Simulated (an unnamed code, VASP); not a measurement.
# Cross-check of Si5Ge3O16 (amorphous 62SiO2-38GeO2 (mol %)) between VASP and the unnamed code

One calculation is typed for both programs; each brings its own data sets. How far apart do they land? Of the first pair: The cell is taken from a series of runs on this material, whose earlier steps may have relaxed, scaled, displaced or heated it; both programs get it as it stands.

Calculated with the unnamed code; plane waves, with VASP 6.6.1 beside it; PBE.

## 1. The starting structure

The cell holds 96 atoms: 20 Si, 12 Ge and 64 O. Its edges and angles: a = 11.391 Å, b = 11.391 Å, c = 11.391 Å, α = 90.0°, β = 90.0°, γ = 90.0°. As first built, before any earlier steps moved the atoms or strained the cell (in the runner's words): 96 atoms (20 Si, 12 Ge, 64 O) placed at random at 2.76 g/cm^3, melted at 5000 K for 10 ps at fixed volume with the Morse and Coulomb pair potential with partial charges (Pedone, Malavasi, Menziani, Cormack and Segre, J. Phys. Chem. B 110, 11780 (2006)). Quenched from 5000 K to 300 K at 50 K/ps and fixed volume, held 5 ps, then minimised at fixed cell.

## 2. The unnamed code: single point, PBE, pair 1

The unnamed code runs on its default PAW (the set named soft_2) files.

A single point takes one fixed geometry, so differences don't come from the geometry; what else differs is listed under the comparison.

Contents of input.yaml:

```yaml
crystal:
  lattice:
    - [11.3914, 0.0, 0.0]
    - [0.0, 11.3914, 0.0]
    - [0.0, 0.0, 11.3914]
  atoms:
    - { symbol: Si, position: [0.96474, 0.36821, 0.6141] }
    - { symbol: Si, position: [0.51541, 0.68293, 0.65717] }
    - { symbol: Si, position: [0.30309, 0.7417, 0.49315] }
    - { symbol: Si, position: [0.61909, 0.34227, 0.82097] }
    - { symbol: Si, position: [0.45655, 0.69102, 0.05129] }
    - { symbol: Si, position: [0.97267, 0.20107, 0.84223] }
    - { symbol: Si, position: [0.2141, 0.18696, 0.24782] }
    - { symbol: Si, position: [0.9522, 0.50107, 0.30367] }
    - { symbol: Si, position: [0.85971, 0.94991, 0.79391] }
    - { symbol: Si, position: [0.24598, 0.9914, 0.58731] }
    - { symbol: Si, position: [0.39597, 0.51908, 0.84321] }
    - { symbol: Si, position: [0.62791, 0.24164, 0.55818] }
    - { symbol: Si, position: [0.12708, 0.51788, 0.87997] }
    - { symbol: Si, position: [0.6285, 0.1142, 0.21313] }
    - { symbol: Si, position: [0.09319, 0.57793, 0.53875] }
    - { symbol: Si, position: [0.8787, 0.42468, 0.90803] }
    - { symbol: Si, position: [0.78627, 0.01071, 0.53125] }
    - { symbol: Si, position: [0.70255, 0.36374, 0.32509] }
    - { symbol: Si, position: [0.61566, 0.60063, 0.24378] }
    - { symbol: Si, position: [0.75828, 0.78103, 0.40147] }
    - { symbol: Ge, position: [0.25596, 0.72975, 0.21309] }
    - { symbol: Ge, position: [0.8431, 0.64168, 0.10162] }
    - { symbol: Ge, position: [0.16999, 0.44886, 0.16131] }
    - { symbol: Ge, position: [0.43378, 0.1246, 0.41895] }
    - { symbol: Ge, position: [0.98646, 0.71227, 0.75915] }
    - { symbol: Ge, position: [0.85027, 0.91225, 0.17398] }
    - { symbol: Ge, position: [0.22735, 0.07561, 0.86965] }
    - { symbol: Ge, position: [0.5959, 0.86085, 0.86464] }
    - { symbol: Ge, position: [0.12632, 0.95873, 0.10805] }
    - { symbol: Ge, position: [0.49944, 0.12118, 0.95328] }
[... 60 atom lines left out ...]
    - { symbol: O, position: [0.83578, 0.95964, 0.65409] }
    - { symbol: O, position: [0.01573, 0.55203, 0.42097] }
    - { symbol: O, position: [0.84053, 0.79375, 0.06754] }
    - { symbol: O, position: [0.97954, 0.28679, 0.49541] }
    - { symbol: O, position: [0.49724, 0.41731, 0.83781] }
    - { symbol: O, position: [0.81708, 0.68857, 0.4947] }
kpoints:
  mp_grid: { grid: [1, 1, 1] }
hamiltonian:
  xc: pbe
scf:
  occupations: { method: fixed }
output:
  forces: true
  stress: true
  populations: intrinsic
  dos:
    method: { smearing: { sigma: 0.08 } }
    de: 0.1
    projected: { site_lists: { Ge: [Ge], O: [O], Si: [Si] } }
  eigenvalues: true
```

The run is started by

```console
> dft run input.yaml --threads 4 --pin off --max-ram 8192MiB --backend cpu --events-out ev --progress --plain --runs-dir out
```

Numbers of over 12 decimals in the logs are rounded to 6 here.

Output:

```text
Engine: dft, x86_64-unknown-linux-gnu
Pseudopotentials: kind: paw
Pseudopotential: Si, paw, valence charge 4, recommended cutoff 420 eV (normal), Si.paw
Pseudopotential: Ge, paw, valence charge 14, recommended cutoff 420 eV (normal), Ge.paw
Pseudopotential: O, paw, valence charge 6, recommended cutoff 420 eV (normal), O.paw
Functional definition: PBE
  parameter kappa = 0.804
  parameter beta = 0.066725
  exchange = pbe_x(kappa = kappa, mu = beta*pi^2/3)
  correlation = pbe_c(beta = beta)
Crystal: 96 atoms, lattice volume = 1478.194 Å³
Basis set: ecut = 420 eV, 28887 PW (Γ), exchange–correlation on 160×160×160 points (8 copies of the dense FFT grid, shifted against one another)
Bands: 412, of which v1, the nominal top of the filled ones, is band 316 counted from 1 (315 counted from 0)
Symmetry: 1 space group operations
Space group: P1 (ITA 1), of the structure as read, at distance tolerance 1.1e-4 Å
k-points: 1
Non-local potential: Si, projectors of the file, l = 0: 2, l = 1: 2, l = 2: 2
Non-local potential: Ge, projectors of the file, l = 0: 2, l = 1: 2, l = 2: 3, l = 3: 1
Non-local potential: O, projectors of the file, l = 0: 2, l = 1: 2, l = 2: 1
PAW form: soft (Blöchl's): semilocal exchange-correlation on the pseudo side does not see the compensation charge
PAW one-centre angular grid: Si, 110 points (default); XC on 64 Gauss nodes
PAW one-centre angular grid: Ge, 590 points (default); XC on 64 Gauss nodes
PAW one-centre angular grid: O, 110 points (default); XC on 64 Gauss nodes
Initial density: superposition of atomic densities (neutral atoms: chi_scale 0, normalization atom), corrected by the library's trained network
Initial wavefunctions: pseudopotential atomic-orbital guess
Functional: x = pbe(κ = 0.804, μ = 0.219515), c = pbe(β = 0.066725)
SCF iter   1: F=—  HF=-100629.500806 eV  |F-HF|=—  |Δ(HF+E_count)|=         —  Δρ=2.17e-3  dr2=8.81e-2  ethr=1.77e-3  ⟨swp⟩=4.0  Hψ=1548  notcnv=0  defer=92
preconditioner: auto → Resta (q_TF=auto, 2.368 Å⁻¹)  ε∞=2.7  [insulator: Δε(μ)=3.288 eV  Ē_g=18.545 eV  n_scr=340 (ndim 8)  ℏωp=24.3 eV  f_vac=0.250  ε∞_Penn≈2.7]
SCF iter   2: F=—  HF=-100629.497319 eV  |F-HF|=—  |Δ(HF+E_count)|=   3.49e-3  Δρ=1.06e-3  dr2=1.79e-2  ethr=1.39e-5  ⟨swp⟩=2.0  Hψ=655  notcnv=0  defer=94
SCF iter   3: F=—  HF=-100629.498395 eV  |F-HF|=—  |Δ(HF+E_count)|=   1.08e-3  Δρ=4.67e-4  dr2=4.48e-3  ethr=2.83e-6  ⟨swp⟩=2.0  Hψ=521  notcnv=0  defer=94
SCF iter   4: F=—  HF=-100629.497803 eV  |F-HF|=—  |Δ(HF+E_count)|=   5.92e-4  Δρ=1.62e-4  dr2=4.79e-4  ethr=7.09e-7  ⟨swp⟩=2.0  Hψ=521  notcnv=0  defer=94
SCF iter   5: F=—  HF=-100629.497711 eV  |F-HF|=—  |Δ(HF+E_count)|=   9.18e-5  Δρ=1.06e-4  dr2=1.48e-4  ethr=7.58e-8  ⟨swp⟩=2.0  Hψ=630  notcnv=0  defer=89
SCF iter   6: F=—  HF=-100629.497676 eV  |F-HF|=—  |Δ(HF+E_count)|=   3.52e-5  Δρ=2.92e-5  dr2=1.16e-5  ethr=2.34e-8  ⟨swp⟩=2.0  Hψ=563  notcnv=0  defer=87
SCF iter   7: F=—  HF=-100629.497754 eV  |F-HF|=—  |Δ(HF+E_count)|=   7.86e-5  Δρ=1.37e-5  dr2=2.63e-6  ethr=1.84e-9  ⟨swp⟩=2.0  Hψ=722  notcnv=0  defer=87
SCF iter   8: F=—  HF=-100629.497754 eV  |F-HF|=—  |Δ(HF+E_count)|=   4.93e-8  Δρ=4.78e-6  dr2=3.48e-7  ethr=4.17e-10  ⟨swp⟩=2.0  Hψ=563  notcnv=0  defer=87
SCF iter   9: F=-100629.497754 eV  HF=-100629.497754 eV  |F-HF|=2.35e-8  |Δ(HF+E_count)|=   3.97e-8  Δρ=1.91e-6  dr2=5.30e-8  ethr=1.58e-11  ⟨swp⟩=14.0  Hψ=2267  notcnv=0
SCF 1 converged in 9 iterations: F = -100629.497754 eV  dr2 = 5.30e-8
  greatest PAW one-centre occupation: 0.999 electrons in one spin orbital (limit 2), on the Ge atom at site 24 (counted from 0), in its partial waves of l = 2
SCF converged after 9 iterations
Free energy (F): -100629.497754 eV
Harris-Foulkes:  -100629.497754 eV  (|F-HF|=2.35e-8)
Internal energy: -100629.497754 eV  (E = F + TS)
E sigma→0 (E₀):  -100629.497754 eV
Fermi energy:    1.728620 eV
--- Per-component energies (eV) ---
  E_band       = -5230.694692
  E_kinetic    = 13519.442385
  E_local      = -78036.118503  (includes V_loc(G=0)·N_el)
  E_nonlocal   = 8650.186188
  E_hartree    = 32312.857866
  E_xc         = -6715.021520
  E_vxc        = -7717.701791  (∫ρ·V_xc dr)
  E_paw        = -44734.633148  (= ΣΔE_a)
  E_vpaw       = -6272.376338  (= ΣTr[D̂ρ^β])
  E_aug_tail   = 0.163850  (compensation charges beyond the density's cutoff)
  E_ewald      = -25626.374873
  E_smearing   = -0.000000  (= −TS)
  E_closure    = -0.000000  (closes the sum)
  Σ components = -100629.497754   (vs F -100629.497754, Δ=0.00e0)
--- Forces (eV/Å), atoms counted from 1 ---
  atom   1  Si     0.50792776     0.21059331    -0.24675201
  atom   2  Si     0.00996125    -0.05299216    -0.10656102
  atom   3  Si    -0.18229514     0.01312123     0.05086879
  atom   4  Si     0.16007937     0.07159381    -0.09231145
  atom   5  Si    -0.08468259    -0.07952116     0.18277615
[...]
atom  55  O      0.08146335    -0.10085418    -0.01798617
  atom  56  O     -0.15580278    -0.11182450    -0.01439546
  atom  57  O     -0.09266154     0.00706089    -0.05416581
  atom  58  O     -0.04264403    -0.15102762     0.11423945
  atom  59  O      0.19991737    -0.07434249    -0.05858196
  atom  60  O      0.11097633    -0.02195698     0.00537726
  atom  61  O     -0.20710253    -0.02900299    -0.03685623
  atom  62  O      0.01947359     0.06353637    -0.02340539
  atom  63  O      0.10768042     0.12738808     0.02326700
  atom  64  O      0.08697265    -0.06773700     0.02676578
  atom  65  O     -0.14355969     0.02991625     0.04546084
  atom  66  O      0.02768166     0.00398421    -0.00009471
  atom  67  O     -0.00210352    -0.01753655    -0.07390071
  atom  68  O     -0.09867035    -0.02760249    -0.04260932
  atom  69  O      0.07485078    -0.02591089     0.04776451
  atom  70  O      0.04189054    -0.01828719     0.00036961
  atom  71  O     -0.01299029     0.08054747    -0.01428500
  atom  72  O      0.20620064     0.11278161    -0.03578393
  atom  73  O     -0.20752199     0.01280148    -0.19088005
[...]
atom  89  O     -0.10260614    -0.00451156     0.04787449
  atom  90  O     -0.00370661     0.00677639     0.01258686
  atom  91  O      0.00142027     0.00337311     0.11907437
  atom  92  O      0.01735822     0.02891118    -0.03236263
  atom  93  O     -0.02676160     0.07847002    -0.10819951
  atom  94  O     -0.01632777    -0.18819850    -0.00117647
  atom  95  O      0.00523453    -0.01581647     0.00435653
  atom  96  O     -0.10989723    -0.04311837     0.10955033
  max |Σ_I F_I| component: 3.91e-5 eV/Å
--- Stress (GPa, compression-positive) ---
       -3.569100      -0.484158       0.004313
       -0.484157      -4.097643      -0.318090
        0.004313      -0.318090      -0.960349
  P = ⅓ Tr σ = -2.8757 GPa (-28.757 kbar)
--- Band table (eV) ---
  k-point 0: bands = [... 312 lower, 1.4754, 1.5137, 1.5992, 1.7286, 5.0856, 6.0499, 6.1073, 6.2318, ... 92 higher]
--- intrinsic populations: 96 sites ---
  site symbol       q [e]
     0     Si      2.2793
     1     Si      2.2461
     2     Si      2.2341
     3     Si      2.2324
     4     Si      2.2514
     5     Si      2.2532
     6     Si      2.2594
     7     Si      2.2619
     8     Si      2.2466
     9     Si      2.2528
    10     Si      2.2186
    11     Si      2.2336
    12     Si      2.2608
    13     Si      2.2570
    14     Si      2.2545
    15     Si      2.2641
    16     Si      2.2429
    17     Si      2.2303
    18     Si      2.2421
    19     Si      2.2657
    20     Ge     12.4030
    21     Ge     12.3958
    22     Ge     12.3761
    23     Ge     12.3678
[...]
88      O      6.8378
    89      O      6.8053
    90      O      6.8971
    91      O      6.8802
    92      O      6.7824
    93      O      6.8353
    94      O      6.8815
    95      O      6.8341
  spilling = 0.000000 (of n_electrons = 632.000000)
```

It took 32 s on 4 threads of AMD EPYC 7R43 (Zen 3), shared host; peak memory 2.1 GiB.

The column dr2 measures how far the density is from self-consistency, as an energy; F and HF (Harris–Foulkes) agree once it is small.

## 3. VASP: single point, PBE, pair 1

The same cell, functional and mesh now go to VASP, with its own data sets.

Lines of VASP's logs that name or quote its potential files are left out.

Contents of INCAR:

```
SYSTEM = Si5Ge3O16
PREC = Accurate
ENCUT = 600
EDIFF = 1E-06
NELM = 120
ISMEAR = 0
SIGMA = 0.01
LREAL = Auto
ALGO = Normal
GGA = PE
NBANDS = 384
LORBIT = 11
LWAVE = .FALSE.
LCHARG = .FALSE.
ISIF = 2
LASPH = .TRUE.
GGA_COMPAT = .FALSE.
EFERMI = MIDGAP
NCORE = 2
```

Contents of POSCAR:

```
Si5Ge3O16
1.0
   11.3914000000      0.0000000000      0.0000000000
    0.0000000000     11.3914000000      0.0000000000
    0.0000000000      0.0000000000     11.3914000000
Si Ge O
20 12 64
Direct
    0.9647400000      0.3682100000      0.6141000000
    0.5154100000      0.6829300000      0.6571700000
    0.3030900000      0.7417000000      0.4931500000
    0.6190900000      0.3422700000      0.8209700000
    0.4565500000      0.6910200000      0.0512900000
    0.9726700000      0.2010700000      0.8422300000
    0.2141000000      0.1869600000      0.2478200000
    0.9522000000      0.5010700000      0.3036700000
    0.8597100000      0.9499100000      0.7939100000
    0.2459800000      0.9914000000      0.5873100000
    0.3959700000      0.5190800000      0.8432100000
    0.6279100000      0.2416400000      0.5581800000
    0.1270800000      0.5178800000      0.8799700000
    0.6285000000      0.1142000000      0.2131300000
    0.0931900000      0.5779300000      0.5387500000
    0.8787000000      0.4246800000      0.9080300000
    0.7862700000      0.0107100000      0.5312500000
    0.7025500000      0.3637400000      0.3250900000
    0.6156600000      0.6006300000      0.2437800000
    0.7582800000      0.7810300000      0.4014700000
    0.2559600000      0.7297500000      0.2130900000
    0.8431000000      0.6416800000      0.1016200000
    0.1699900000      0.4488600000      0.1613100000
    0.4337800000      0.1246000000      0.4189500000
    0.9864600000      0.7122700000      0.7591500000
    0.8502700000      0.9122500000      0.1739800000
    0.2273500000      0.0756100000      0.8696500000
    0.5959000000      0.8608500000      0.8646400000
    0.1263200000      0.9587300000      0.1080500000
    0.4994400000      0.1211800000      0.9532800000
[... 60 atom lines left out ...]
    0.8357800000      0.9596400000      0.6540900000
    0.0157300000      0.5520300000      0.4209700000
    0.8405300000      0.7937500000      0.0675400000
    0.9795400000      0.2867900000      0.4954100000
    0.4972400000      0.4173100000      0.8378100000
    0.8170800000      0.6885700000      0.4947000000
```

Contents of KPOINTS:

```
Automatic mesh
0
Gamma
1 1 1
0 0 0
```

Potentials, in the order of the species: Si, Ge_d and O (PBE family, release 64).

The run is started by

```console
> mpirun -np 8 vasp_gam
```

Output:

```text
[banner, memory and clock lines left out]
running    8 mpi-ranks, on    1 nodes
[...]
LDA part: xc-table for (Slater+PW92), standard interpolation
 POSCAR, INCAR and KPOINTS ok, starting setup
[...]
entering main loop
       N       E                     dE             d eps       ncg     rms          rms(c)
DAV:   1     0.189376557866E+05    0.18938E+05   -0.25241E+05  1096   0.336E+03
DAV:   2     0.371785855790E+04   -0.15220E+05   -0.14217E+05   896   0.111E+03
DAV:   3    -0.311221360703E+03   -0.40291E+04   -0.38545E+04   864   0.352E+02
DAV:   4    -0.773822479624E+03   -0.46260E+03   -0.45496E+03   904   0.142E+02
[...]
DAV:  17    -0.697383519861E+03    0.12612E-05   -0.50116E-05  1064   0.253E-02    0.851E-03
DAV:  18    -0.697383518475E+03    0.13864E-05   -0.11984E-05   928   0.126E-02    0.467E-03
DAV:  19    -0.697383519126E+03   -0.65083E-06   -0.41788E-06   664   0.669E-03
   1 F= -.69738352E+03 E0= -.69738352E+03  d E =0.000000E+00
```

OUTCAR, selected parts (step 3):

```text
  FREE ENERGIE OF THE ION-ELECTRON SYSTEM (eV)
  ---------------------------------------------------
  free  energy   TOTEN  =      -697.3835191258 eV

  energy  without entropy=     -697.3835191258  energy(sigma->0) =     -697.38351913
```

The run ends at a pressure of -3.14 GPa, with forces up to 0.58 eV/Å.

## 4. Comparison

Known differences besides the potentials themselves: fixed occupations in the unnamed code, narrow Gaussian smearing in VASP; the cutoff is 420 eV in the unnamed code and 600 eV in VASP (PREC = Accurate, projectors in real space). Total energies have different zeros and are not compared.

The two programs side by side:

```csv
quantity,unnamed code,VASP,difference
pressure (GPa),-2.88,-3.14,+0.27
gap on the k mesh (eV),3.357,3.339,+0.018
```

Forces on 10 of the 96 atoms, those with the largest forces and the largest differences (eV/Å; atoms numbered as in POSCAR):

```csv
atom,"unnamed code x, y, z","VASP x, y, z"
Si1,"0.508, 0.211, -0.247","0.491, 0.194, -0.232"
Si15,"-0.384, -0.442, 0.117","-0.367, -0.439, 0.084"
Si16,"0.498, -0.034, -0.088","0.468, -0.004, -0.088"
Ge22,"0.304, -0.159, 0.412","0.302, -0.200, 0.386"
Ge23,"-0.475, 0.030, 0.046","-0.497, 0.016, 0.004"
Ge25,"0.207, -0.255, -0.241","0.245, -0.202, -0.233"
Ge26,"-0.004, -0.344, 0.408","0.002, -0.305, 0.419"
O60,"0.111, -0.022, 0.005","0.139, -0.054, 0.090"
O79,"0.036, -0.007, -0.024","0.096, -0.053, 0.023"
O82,"-0.088, 0.008, -0.035","-0.005, 0.034, -0.065"
```

The forces differ by 26 meV/Å r.m.s., which is 21.0 % of the r.m.s. force of 0.125 eV/Å (both taken over all components). A gap on the mesh is an upper bound, since the band edges may lie between its points.

## 5. The unnamed code: relaxation, PBE

The two programs are compared at the cell with which this relaxation starts, whose forces are those of its first step.

The structure compared here is the start of the unnamed-code relaxation; VASP solves that cell, so the two are compared at the walk's first step.

Contents of input.yaml:

```yaml
crystal:
  lattice:
    - [11.3914, 0.0, 0.0]
    - [0.0, 11.3914, 0.0]
    - [0.0, 0.0, 11.3914]
  atoms:
    - { symbol: Si, position: [0.96032, 0.35656, 0.61729] }
    - { symbol: Si, position: [0.51609, 0.69221, 0.65024] }
    - { symbol: Si, position: [0.3044, 0.73414, 0.49066] }
    - { symbol: Si, position: [0.61713, 0.35245, 0.82061] }
    - { symbol: Si, position: [0.45191, 0.69649, 0.04431] }
    - { symbol: Si, position: [0.96432, 0.2008, 0.85202] }
    - { symbol: Si, position: [0.22425, 0.18594, 0.25035] }
    - { symbol: Si, position: [0.95787, 0.5002, 0.30614] }
    - { symbol: Si, position: [0.8649, 0.951, 0.79514] }
    - { symbol: Si, position: [0.2386, 0.98125, 0.59017] }
    - { symbol: Si, position: [0.39267, 0.52816, 0.83104] }
    - { symbol: Si, position: [0.63152, 0.24654, 0.56199] }
    - { symbol: Si, position: [0.12869, 0.51, 0.87767] }
    - { symbol: Si, position: [0.6286, 0.11408, 0.21617] }
    - { symbol: Si, position: [0.10136, 0.56403, 0.54194] }
    - { symbol: Si, position: [0.87516, 0.42918, 0.9105] }
    - { symbol: Si, position: [0.78658, 0.0117, 0.53187] }
    - { symbol: Si, position: [0.70837, 0.36551, 0.32798] }
    - { symbol: Si, position: [0.61062, 0.60436, 0.23936] }
    - { symbol: Si, position: [0.7515, 0.77786, 0.40428] }
    - { symbol: Ge, position: [0.25059, 0.73281, 0.2096] }
    - { symbol: Ge, position: [0.84985, 0.64914, 0.09767] }
    - { symbol: Ge, position: [0.17721, 0.44455, 0.15446] }
    - { symbol: Ge, position: [0.43766, 0.11151, 0.42749] }
    - { symbol: Ge, position: [0.99469, 0.71088, 0.76376] }
    - { symbol: Ge, position: [0.84554, 0.91905, 0.17227] }
    - { symbol: Ge, position: [0.22122, 0.07841, 0.8658] }
    - { symbol: Ge, position: [0.5987, 0.86697, 0.86197] }
    - { symbol: Ge, position: [0.12027, 0.96367, 0.1064] }
    - { symbol: Ge, position: [0.4976, 0.13037, 0.959] }
[... 60 atom lines left out ...]
    - { symbol: O, position: [0.84038, 0.97722, 0.65705] }
    - { symbol: O, position: [0.02437, 0.54534, 0.42315] }
    - { symbol: O, position: [0.85059, 0.79777, 0.07596] }
    - { symbol: O, position: [0.97617, 0.26412, 0.51203] }
    - { symbol: O, position: [0.50082, 0.43561, 0.82799] }
    - { symbol: O, position: [0.80691, 0.68282, 0.49531] }
kpoints:
  mp_grid: { grid: [1, 1, 1] }
hamiltonian:
  xc: pbe
scf:
  occupations: { method: fixed }
output:
  forces: true
relax:
  f_tol: 0.05
  max_steps: 120
```

The run is started by

```console
> dft run input.yaml --threads 4 --pin off --max-ram 8192MiB --backend cpu --events-out ev --progress --plain --runs-dir out
```

Output:

```text
[...]
Crystal: 96 atoms, lattice volume = 1478.194 Å³
Basis set: ecut = 420 eV, 28887 PW (Γ), exchange–correlation on 160×160×160 points (8 copies of the dense FFT grid, shifted against one another)
Bands: 412, of which v1, the nominal top of the filled ones, is band 316 counted from 1 (315 counted from 0)
Symmetry: 1 space group operations
[...]
k-points: 1
[...]
- { symbol: O, position: [0.970887, 0.857351, 0.806405] }
    - { symbol: O, position: [0.633715, 0.306422, 0.683463] }
    - { symbol: O, position: [0.714240, 0.901888, 0.468629] }
    - { symbol: O, position: [0.221283, 0.068399, 0.165840] }
    - { symbol: O, position: [0.349303, 0.156224, 0.926192] }
    - { symbol: O, position: [0.565436, 0.798747, 0.726540] }
    - { symbol: O, position: [0.128435, 0.065516, 0.545496] }
[...]
- { symbol: O, position: [0.840583, 0.793285, 0.068022] }
    - { symbol: O, position: [0.980052, 0.286707, 0.495496] }
    - { symbol: O, position: [0.496677, 0.416934, 0.837576] }
    - { symbol: O, position: [0.816165, 0.688958, 0.494042] }
```

The job ended after 2.4 min (4 threads of AMD EPYC 7R43 (Zen 3), shared host; peak memory 1.9 GiB).

[end of part 1 of 2]

[Lines on the potential files, build, host, timing and source positions are cut from VASP's logs without a mark.]

[Logs are printed without paths, hosts, clocks, repeated set-up lines and the standing remarks that a program may print on its own settings, such as how far it seeks lower states.]

[Hosts, paths, dates, database ids (printed as entryN), source tags and the programs' standing remarks are cut or masked in the printed files.]

[VASP runs that did not converge can be left out without a line of their own.]
